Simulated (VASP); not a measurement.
**CaC2 under changes of volume**

One of the cells (15.472 Å³/atom); the others are scaled copies at fixed shape and fractional positions:

```
Ca C
1.0
    -1.91248    1.91248    3.17257
     1.91248   -1.91248    3.17257
     1.91248    1.91248   -3.17257
Ca C
1 2
Cartesian
  0.0000 0.0000 0.0000
  0.0000 0.0000 2.5419
  0.0000 0.0000 3.8033
```

The cell comes from a database or a generator and needn't be the stable form of this composition.

| Item | Value |
| --- | --- |
| Program | VASP 6.6.1 |
| Functional | PBEsol |
| Potentials or basis | VASP PAW PBE potentials, release 64 (Ca_sv, C) |
| Cutoff | 520 eV |
| k mesh | 8 × 8 × 8 |
| Occupations | gaussian, width 0.02 eV |
| Spin | no spin polarisation |

```tsv
volume (Å³/atom)	energy over the lowest point (meV/atom)	pressure (GPa)	gap on the mesh (eV)	largest force (eV/Å)
14.853	?	?	?	?
15.162	2.18	2.1	1.01	0.589
15.472	0.00	0.0	1.06	0.014
15.781	1.68	-1.9	1.10	0.526
16.091	6.88	-3.6	1.14	1.033
```

Question: What does the run at 14.853 Å³/atom give?

Answer: Energy over the lowest point 8.64 meV/atom; pressure 4.4 GPa; gap on the mesh 0.96 eV; largest force 1.202 eV/Å.

Worked out: A Birch-Murnaghan fit of order 2 (a polynomial in V^(-2/3)) to the other rows has its minimum at 15.49 Å³/atom with B0 = V·E''(V) = 100 GPa at fixed shape and positions, which overstates the stiffness. It gives 8.63 meV/atom at 14.853 Å³/atom, against the run's 8.64, and -dE/dV = 4.5 GPa, against 4.4. A straight line through the other rows of the gap, of slope 2.17 eV per unit of ln V, extrapolates to 0.97 eV, against the run's 0.96.

Energies are extrapolated to zero smearing.


A mesh can miss the band edges.

Time and hardware: 5 timed runs behind this (PBEsol equation of state; inputs of 3 atoms) took 35 to 53 s of wall time each (median 45 s), on one MPI rank of AMD EPYC 7R13 (Zen 3). Launch command: `mpirun -np 1 vasp_std > vasp.out`. The hosts were shared, so the times are rough.
